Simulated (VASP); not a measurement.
# CaC2 (Immm) in VASP: notebook

Runs on CaC2. Level: r2SCAN. Tasks: single point, relaxation of cell and atoms.

Everything below comes from runs of VASP 6.6.1. Logs are shortened: lines on timing, memory, paths and dates and some standing lists are left out, and cuts for length are marked.

## (1) The cell of the first run

Symmetry: Immm, No. 71, orthorhombic system. The conventional cell has a = 3.778 Å, b = 4.873 Å, c = 5.331 Å, α = 90.00°, β = 90.00°, γ = 90.00°. Within 3.6 Å of Ca (site symmetry mmm) lie 12 C at 2.62 to 3.60 Å. C (site symmetry m2m) has 1 C at 1.25 Å within 1.7 Å.

## (2) Single point, r2SCAN

POSCAR

```
CaC2
1.0
   -1.8890613871      2.4367084530      2.6653377751
    1.8890613871     -2.4367084530      2.6653377751
    1.8890613871      2.4367084530     -2.6653377751
Ca C
1 2
Direct
    0.0000000000      0.0000000000      0.0000000000
    0.3719247719      0.5000000000      0.8719247719
    0.6280752281      0.5000000000      0.1280752281
```

INCAR.step1

```
SYSTEM = CaC2
ALGO = Normal
EDIFF = 1E-4
ENCUT = 520
GGA = PE
ISMEAR = 0
LASPH = .True.
LCHARG = .False.
LREAL = .False.
LWAVE = .True.
NBANDS = 16
NELM = 100
PREC = Accurate
SIGMA = 0.1
```

INCAR.step2

```
SYSTEM = CaC2
ALGO = Normal
EDIFF = 1E-6
ENCUT = 520
ISIF = 2
ISMEAR = 0
ISTART = 1
LASPH = .True.
LCHARG = .False.
LMIXTAU = .True.
LREAL = .False.
LWAVE = .False.
METAGGA = R2SCAN
NBANDS = 16
NELM = 100
PREC = Accurate
SIGMA = 0.1
```

KPOINTS

```
k-points
0
Gamma
  6 6 6
  0 0 0
```

Potentials or basis: VASP PAW PBE potentials, release 64 (Ca_sv, C).

On the command line:

```bash
> cat potpaw_PBE.64/Ca_sv/POTCAR potpaw_PBE.64/C/POTCAR > POTCAR
> cp INCAR.step1 INCAR
> mpirun -np 1 vasp_std > vasp.out
> cp INCAR.step2 INCAR
> mpirun -np 1 vasp_std > vasp.out
```

OUTCAR:

```text
SYSTEM = CaC2
   EDIFF = 1E-6
   ENCUT = 520
   ISIF = 2
   ISMEAR = 0
   ISTART = 1
   LASPH = .True.
   LREAL = .False.
   METAGGA = R2SCAN
   NELM = 100
   PREC = Accurate

 ion  position               nearest neighbor table
   1  0.000  0.000  0.000-   2 2.62   3 2.62   2 2.62   3 2.62
   2  0.372  0.500  0.872-   3 1.25   1 2.62   1 2.62
   3  0.628  0.500  0.128-   2 1.25   1 2.62   1 2.62

  LATTYP: Found a body centered orthorhombic cell.
 ALAT       =     3.7781227742
 B/A-ratio  =     1.2899043248
 C/A-ratio  =     1.4109323251

  Lattice vectors:

 A1 = (  -1.8890613871,   2.4367084530,   2.6653377751)
 A2 = (   1.8890613871,  -2.4367084530,   2.6653377751)
 A3 = (   1.8890613871,   2.4367084530,  -2.6653377751)

Analysis of symmetry for initial positions (statically):
=====================================================================
 Subroutine PRICEL returns:
 Original cell was already a primitive cell.

 Routine SETGRP: Setting up the symmetry group for a
 body centered orthorhombic supercell.

 Subroutine GETGRP returns: Found  8 space group operations
 (whereof  8 operations were pure point group operations)
 out of a pool of  8 trial point group operations.

The static configuration has the point symmetry D_2h.

Analysis of symmetry for dynamics (positions and initial velocities):
=====================================================================
 Subroutine PRICEL returns:
 Original cell was already a primitive cell.

 Routine SETGRP: Setting up the symmetry group for a
 body centered orthorhombic supercell.

 Subroutine GETGRP returns: Found  8 space group operations
 (whereof  8 operations were pure point group operations)
 out of a pool of  8 trial point group operations.

The dynamic configuration has the point symmetry D_2h.

 Subroutine INISYM returns: Found  8 space group operations
 (whereof  8 operations are pure point group operations),
 and found     1 'primitive' translations

----------------------------------------------------------------------------------------

                                     Primitive cell

  volume of cell :      49.0752

  direct lattice vectors                    reciprocal lattice vectors
    -1.889061387  2.436708453  2.665337775     0.000000000  0.205194840  0.187593484
     1.889061387 -2.436708453  2.665337775     0.264681711  0.000000000  0.187593484
     1.889061387  2.436708453 -2.665337775     0.264681711  0.205194840  0.000000000

  length of vectors
     4.075552290  4.075552290  4.075552290     0.278022009  0.324419055  0.334904957

  position of ions in fractional coordinates (direct lattice)
     0.000000000  0.000000000  0.000000000
     0.371924772  0.500000000  0.871924772
     0.628075228  0.500000000  0.128075228

  ion indices of the primitive-cell ions
   primitive index   ion index
                 1           1
                 2           2
                 3           3

----------------------------------------------------------------------------------------

 KPOINTS: k-points

Automatic generation of k-mesh.
 Grid dimensions read from file:
 generate k-points for:    6    6    6

 Generating k-lattice:

  Cartesian coordinates                     Fractional coordinates (reciprocal lattice)
     0.000000000  0.034199140  0.031265581     0.166666667  0.000000000  0.000000000
     0.044113618  0.000000000  0.031265581     0.000000000  0.166666667  0.000000000
     0.044113618  0.034199140  0.000000000     0.000000000  0.000000000  0.166666667

  Length of vectors
     0.046337002  0.054069843  0.055817493

  Shift w.r.t. Gamma in fractional coordinates (k-lattice)
     0.000000000  0.000000000  0.000000000

 Subroutine IBZKPT returns following result:
 ===========================================

 Found     46 irreducible k-points:

 Following reciprocal coordinates:
            Coordinates               Weight
  0.000000  0.000000  0.000000      1.000000
  0.166667 -0.000000  0.000000      4.000000
  0.333333  0.000000  0.000000      4.000000
  0.500000  0.000000  0.000000      2.000000
 -0.000000  0.166667  0.000000      4.000000
  0.166667  0.166667  0.000000      8.000000
[... 16 lines left out ...]
 -0.166667  0.166667  0.166667      2.000000
  0.166667  0.333333  0.166667      4.000000
 [... further k-points ...]
   k-points           NKPTS =     46   k-points in BZ     NKDIM =     46   number of bands    NBANDS=     16
   number of dos      NEDOS =    301   number of ions     NIONS =      3
   total plane-waves  NPLWV =  27000
   dimension x,y,z NGX =    30 NGY =   30 NGZ =   30
   dimension x,y,z NGXF=    60 NGYF=   60 NGZF=   60
   ions per type =               1   2
   NGX,Y,Z   is equivalent  to a cutoff of  12.24, 12.24, 12.24 a.u.
   NGXF,Y,Z  is equivalent  to a cutoff of  24.47, 24.47, 24.47 a.u.
 SYSTEM =  CaC2
   PREC   = accura    normal or accurate (medium, high low for compatibility)
   ISTART =      1    job   : 0-new  1-cont  2-samecut
   ICHARG =      0    charge: 1-file 2-atom 10-const
   ISPIN  =      1    spin polarized calculation?
   LNONCOLLINEAR =      F non collinear calculations
   LSORBIT =      F    spin-orbit coupling
   LASPH  =      T    aspherical Exc in radial PAW
   ENCUT  =  520.0 eV  38.22 Ry    6.18 a.u.   7.58  7.58  7.58*2*pi/ulx,y,z
   NELM   =    100;   NELMIN=  2; NELMDL=  0     # of ELM steps
   EDIFF  = 0.1E-05   stopping-criterion for ELM
   LREAL  =      F    real-space projection
   EDIFFG = 0.1E-04   stopping-criterion for IOM
   NSW    =      0    number of steps for IOM
   IBRION =     -1    ionic relax: 0-MD 1-quasi-New 2-CG
   NFREE  =      0    steps in history (QN), initial steepest desc. (CG)
   ISIF   =      2    stress and relaxation
   ISYM   =      2    0-nonsym 1-usesym 2-fastsym
   POTIM  = 0.5000    time-step for ionic-motion
   TEBEG  =    0.0;   TEEND  =   0.0 temperature during run
   PSTRESS=    0.0 pullay stress
   NELECT =      18.0000    total number of electrons
   NUPDOWN=      -1.0000    fix difference up-down
   EMIN   =  10.00;   EMAX   =-10.00  energy-range for DOS
   EFERMI =   0.00;   METHOD = LEGACY
   ISMEAR =     0;   SIGMA  =   0.10  broadening in eV -4-tet -1-fermi 0-gaus
   EFERMI_NEDOS =   21; number of points for ismear=-14 and -15
   IALGO  =     38    algorithm
   IMIX   =      4    mixing-type and parameters
     AMIX     =   0.40;   BMIX     =  1.00
     AMIX_MAG =   1.60;   BMIX_MAG =  1.00
  volume/ion in A,a.u.               =      16.36       110.39
  Fermi-wavevector in a.u.,A,eV,Ry     =   1.171867  2.214508 18.684507  1.373273
  Thomas-Fermi vector in A             =   2.308304
   LORBIT       =      0    0 simple, 1 ext, 2 COOP (PROOUT), +10 PAW based schemes
   METAGGA = R2SCAN    functional components
   LHFCALC =     F    Hartree Fock is set to
   AEXX    =    0.0000 exact exchange contribution
   IVDW    =     0    specifies the selected vdW correction
   LEPSILON=     F    determine dielectric tensor
   LRPA    =     F    only Hartree local field effects (RPA)
 non-spin polarized calculation
 Gauss-broadening in eV      SIGMA  =   0.10
  energy-cutoff  :      520.00
  volume of cell :       49.08
 maximum number of plane-waves:      1335
   NGX = 15   NGY = 15   NGZ = 15

 number of electron      17.9999999 magnetization

 Free energy of the ion-electron system (eV)
  ---------------------------------------------------
  ext. energy  EPLUGINS =         0.00000000
  ---------------------------------------------------
  free energy    TOTEN  =       -27.31595988 eV

  energy without entropy =      -27.31595988  energy(sigma->0) =      -27.31595988

 E-fermi :   1.1556     XC(G=0):  -9.7827

 val. band max:        0.5813850011   @ k =   0.3333  -0.1667   0.1667
 cond. band min:       3.4048811236   @ k =   0.0000   0.0000   0.0000
 fundamental gap:      2.8234961225
 Fermi energy:         1.1556235797

 k-point     1 :       0.0000    0.0000    0.0000
  band No.  band energies     occupation
      1     -39.4372      2.00000
      2     -19.5766      2.00000
      3     -19.5680      2.00000
      4     -19.4561      2.00000
      5     -12.4633      2.00000
      6      -1.8954      2.00000
[... 8 lines left out ...]
     15      10.4280      0.00000
     16      11.4964      0.00000

 k-point     2 :       0.1667   -0.0000    0.0000
  band No.  band energies     occupation
      1     -39.4356      2.00000
      2     -19.6082      2.00000
      3     -19.5693      2.00000
      4     -19.4600      2.00000
      5     -12.3679      2.00000
      6      -2.7471      2.00000
[... 8 lines left out ...]
     15      10.0046      0.00000
     16      10.9900      0.00000

 k-point     3 :       0.3333    0.0000    0.0000
  band No.  band energies     occupation
      1     -39.4322      2.00000
      2     -19.6777      2.00000
      3     -19.5638      2.00000
      4     -19.4678      2.00000
      5     -12.1712      2.00000
      6      -3.5479      2.00000
[... 8 lines left out ...]
     15       9.3176      0.00000
     16      10.2244      0.00000

 k-point     4 :       0.5000    0.0000    0.0000
  band No.  band energies     occupation
      1     -39.4306      2.00000
      2     -19.7117      2.00000
      3     -19.5609      2.00000
      4     -19.4716      2.00000
      5     -12.0695      2.00000
      6      -3.8623      2.00000
[... 8 lines left out ...]
     15       9.0530      0.00000
     16       9.7124      0.00000
[... 324 lines left out ...]
 k-point    22 :       0.3333    0.1667    0.1667
  band No.  band energies     occupation
      1     -39.4246      2.00000
      2     -19.6585      2.00000
      3     -19.5805      2.00000
      4     -19.5711      2.00000
      5     -12.0317      2.00000
      6      -3.2108      2.00000
[... 8 lines left out ...]
     15       9.8707      0.00000
     16      10.5000      0.00000

 k-point    23 :      -0.1667    0.1667    0.1667
  band No.  band energies     occupation
      1     -39.4281      2.00000
      2     -19.5821      2.00000
      3     -19.5778      2.00000
      4     -19.5697      2.00000
      5     -12.2401      2.00000
      6      -2.5422      2.00000
[... 8 lines left out ...]
     15      10.5086      0.00000
     16      10.9943      0.00000

 k-point    24 :       0.1667    0.3333    0.1667
  band No.  band energies     occupation
      1     -39.4226      2.00000
      2     -19.6485      2.00000
      3     -19.5988      2.00000
      4     -19.5833      2.00000
      5     -12.0082      2.00000
      6      -2.9386      2.00000
[... 8 lines left out ...]
     15       9.9604      0.00000
     16      10.4977      0.00000

 [... further k-points ...]
[... 5 lines left out ...]
  --------------------------------------------------------------------------------------
  -------------------------------------------------------------------------------------
  Total        0.0812482      0.3113799      0.0844384     -0.0000000      0.0000000      0.0000000
  in kB        2.6525441     10.1657475      2.7566956     -0.0000000      0.0000000      0.0000000
  external PRESSURE =       5.1916624 kB  Pullay stress =       0.0000000 kB

 VOLUME and BASIS-vectors are now :
 -----------------------------------------------------------------------------
  energy-cutoff  :      520.00
  volume of cell :       49.08
      direct lattice vectors                 reciprocal lattice vectors
    -1.889061387  2.436708453  2.665337775     0.000000000  0.205194840  0.187593484
     1.889061387 -2.436708453  2.665337775     0.264681711  0.000000000  0.187593484
     1.889061387  2.436708453 -2.665337775     0.264681711  0.205194840  0.000000000

 POSITION                                       TOTAL-FORCE (eV/Angst)
 -----------------------------------------------------------------------------------
      0.00000      0.00000      0.00000         0.000000      0.000000     -0.000000
      1.88906      1.81254      0.00000        -0.000000     -0.195043      0.000000
     -0.00000      0.62416      2.66534        -0.000000      0.195043     -0.000000
 -----------------------------------------------------------------------------------
    total drift:                                0.000000      0.000000      0.000000

  FREE ENERGIE OF THE ION-ELECTRON SYSTEM (eV)
  ---------------------------------------------------
  free  energy   TOTEN  =       -27.3159598828 eV

  energy  without entropy=      -27.3159598828  energy(sigma->0) =      -27.31595988
```

It took 76 s on 1 thread of Intel Xeon 6975P-C (Granite Rapids), shared host; peak memory 0.19 GiB.

What came out:

| Item | Value |
| --- | --- |
| Free energy | -27.3160 eV |
| Pressure | 0.5 GPa |
| Largest force | 0.195 eV/Å |
| Band gap on the k mesh | 2.82 eV (least direct gap 2.98 eV) |

Forces in eV/Å, atoms in the order of the input:
```
Ca   0.000  0.000  0.000
C    0.000 -0.195  0.000
C    0.000  0.195  0.000
```

Stress tensor (GPa, compression positive):
```
0.27 0.00 0.00
0.00 1.02 0.00
0.00 0.00 0.28
```

Levels at points of the mesh, in eV from the valence-band top:
```tsv
k point	band 5	band 6	band 7	band 8	band 9	band 10	band 11	band 12	band 13	band 14
(0.00, 0.00, 0.00)	-13.04	-2.48	-2.15	-0.41	-0.16	2.82	4.15	6.31	6.60	7.26
(0.50, 0.00, 0.00)	-12.65	-4.44	-1.58	-0.87	-0.14	5.33	6.13	6.92	7.54	7.82
(0.00, 0.50, 0.00)	-12.56	-3.53	-2.69	-1.16	-0.74	4.93	6.94	7.38	7.83	8.11
(0.50, 0.50, 0.00)	-12.74	-3.60	-1.35	-1.04	-0.65	3.11	4.45	7.83	7.84	8.49
(0.50, 0.50, 0.50)	-12.72	-3.60	-2.08	-1.00	-0.76	5.01	5.48	7.39	8.03	8.58
```

Caveat: the PAW data sets were made with another functional, which shifts forces and pressure a little. A k mesh can miss the band edges.

## (3) Relaxation of cell and atoms, r2SCAN

This run uses another cell than the first one, of 16.54 Å³/atom.

POSCAR

```
CaC2
1.0
   -1.8948765550      2.4432612300      2.6801311800
    1.8948765550     -2.4432612300      2.6801311800
    1.8948765550      2.4432612300     -2.6801311800
Ca C
1 2
Direct
    0.0000000000      0.0000000000      0.0000000000
    0.3712390700      0.5000000000      0.8712390700
    0.6287609300      0.5000000000      0.1287609300
```

INCAR.step1

```
SYSTEM = CaC2
PREC = Accurate ; ENCUT = 600
ISMEAR = 0 ; SIGMA = 0.1
LREAL = .FALSE. ; LASPH = .TRUE.
NELM = 100 ; GGA = PE
ALGO = Normal ; EDIFF = 1E-4
LWAVE = .TRUE. ; LCHARG = .FALSE.
```

INCAR.step2

```
SYSTEM = CaC2
PREC = Accurate ; ENCUT = 600
EDIFF = 1E-7 ; ISMEAR = 0
SIGMA = 0.1 ; LREAL = .FALSE.
LASPH = .TRUE. ; NELM = 100
ALGO = Normal ; ISIF = 3
LWAVE = .FALSE. ; LCHARG = .FALSE.
METAGGA = R2SCAN ; LMIXTAU = .TRUE.
IBRION = 2 ; NSW = 100
EDIFFG = -0.05 ; ISTART = 1
```

KPOINTS

```
regular mesh
0
G
  6 6 6
  0 0 0
```

Potentials or basis: VASP PAW PBE potentials, release 64 (Ca_sv, C).

On the command line:

```bash
> cat potpaw_PBE.64/Ca_sv/POTCAR potpaw_PBE.64/C/POTCAR > POTCAR
> cp INCAR.step1 INCAR
> mpirun -np 1 vasp_std > vasp.out
> cp INCAR.step2 INCAR
> mpirun -np 1 vasp_std > vasp.out
```

It took 5.2 min on 1 thread of Intel Xeon 6975P-C (Granite Rapids), shared host; peak memory 0.24 GiB.

The run converged. Its results:

```
Free energy                           : -27.3205 eV
Relaxed volume                        : 16.44 Å³/atom
Relaxed cell                          : a = 4.083 Å, b = 4.083 Å, c = 4.083 Å, α = 124.77°, β = 106.69°, γ = 98.20°
Space group after relaxing (to 0.1 Å) : Immm (No. 71)
Energy gained by relaxing             : 0.9 meV/atom
Ionic steps                           : 6
Pressure after relaxing               : -0.1 GPa
Largest force after relaxing          : 0.009 eV/Å
Band gap on the k mesh                : 2.83 eV (least direct gap 2.99 eV)
```

Forces on the atoms (eV/Å):
```
Ca   0.000  0.000  0.000
C    0.000 -0.009  0.000
C    0.000  0.009  0.000
```

Stress tensor (GPa, compression positive):
```
-0.05  0.00  0.00
 0.00  0.02  0.00
 0.00  0.00 -0.22
```

The path:
```tsv
step	energy change (eV)	largest force (eV/Å)	pressure (GPa)	volume (Å³)
1	0.0000	0.5787	-1.15	49.63
2	0.1869	6.3086	7.87	48.78
3	-0.0023	0.0178	-0.37	49.54
4	-0.0024	0.0155	-0.33	49.54
5	-0.0024	0.0282	-0.31	49.53
6	-0.0027	0.0093	-0.08	49.33
```

Final structure:
```xyz
3
Lattice="-1.8926 2.4373 2.6733 1.8926 -2.4373 2.6733 1.8926 2.4373 -2.6733" Properties=species:S:1:pos:R:3 pbc="T T T"
Ca    0.0000    0.0000    0.0000
C     1.8926    1.8120    0.0000
C     0.0000    0.6253    2.6733
```

Levels at points of the mesh, in eV from the valence-band top:
```
           k point  band 7  band 8  band 9  band 10  band 11  band 12
(0.00, 0.00, 0.00)   -2.15   -0.41   -0.16     2.83     4.14     6.29
(0.50, 0.00, 0.00)   -1.57   -0.87   -0.14     5.31     6.12     6.89
(0.00, 0.50, 0.00)   -2.67   -1.15   -0.74     4.92     6.92     7.35
(0.50, 0.50, 0.00)   -1.34   -1.03   -0.65     3.11     4.44     7.80
(0.50, 0.50, 0.50)   -2.08   -1.01   -0.75     5.01     5.45     7.38
```

Caveat: the PAW data sets were made with another functional, which shifts forces and pressure a little; the relaxation stopped at a loose force limit of 0.05 eV/Å, so its end isn't a converged minimum. A k mesh can miss the band edges.
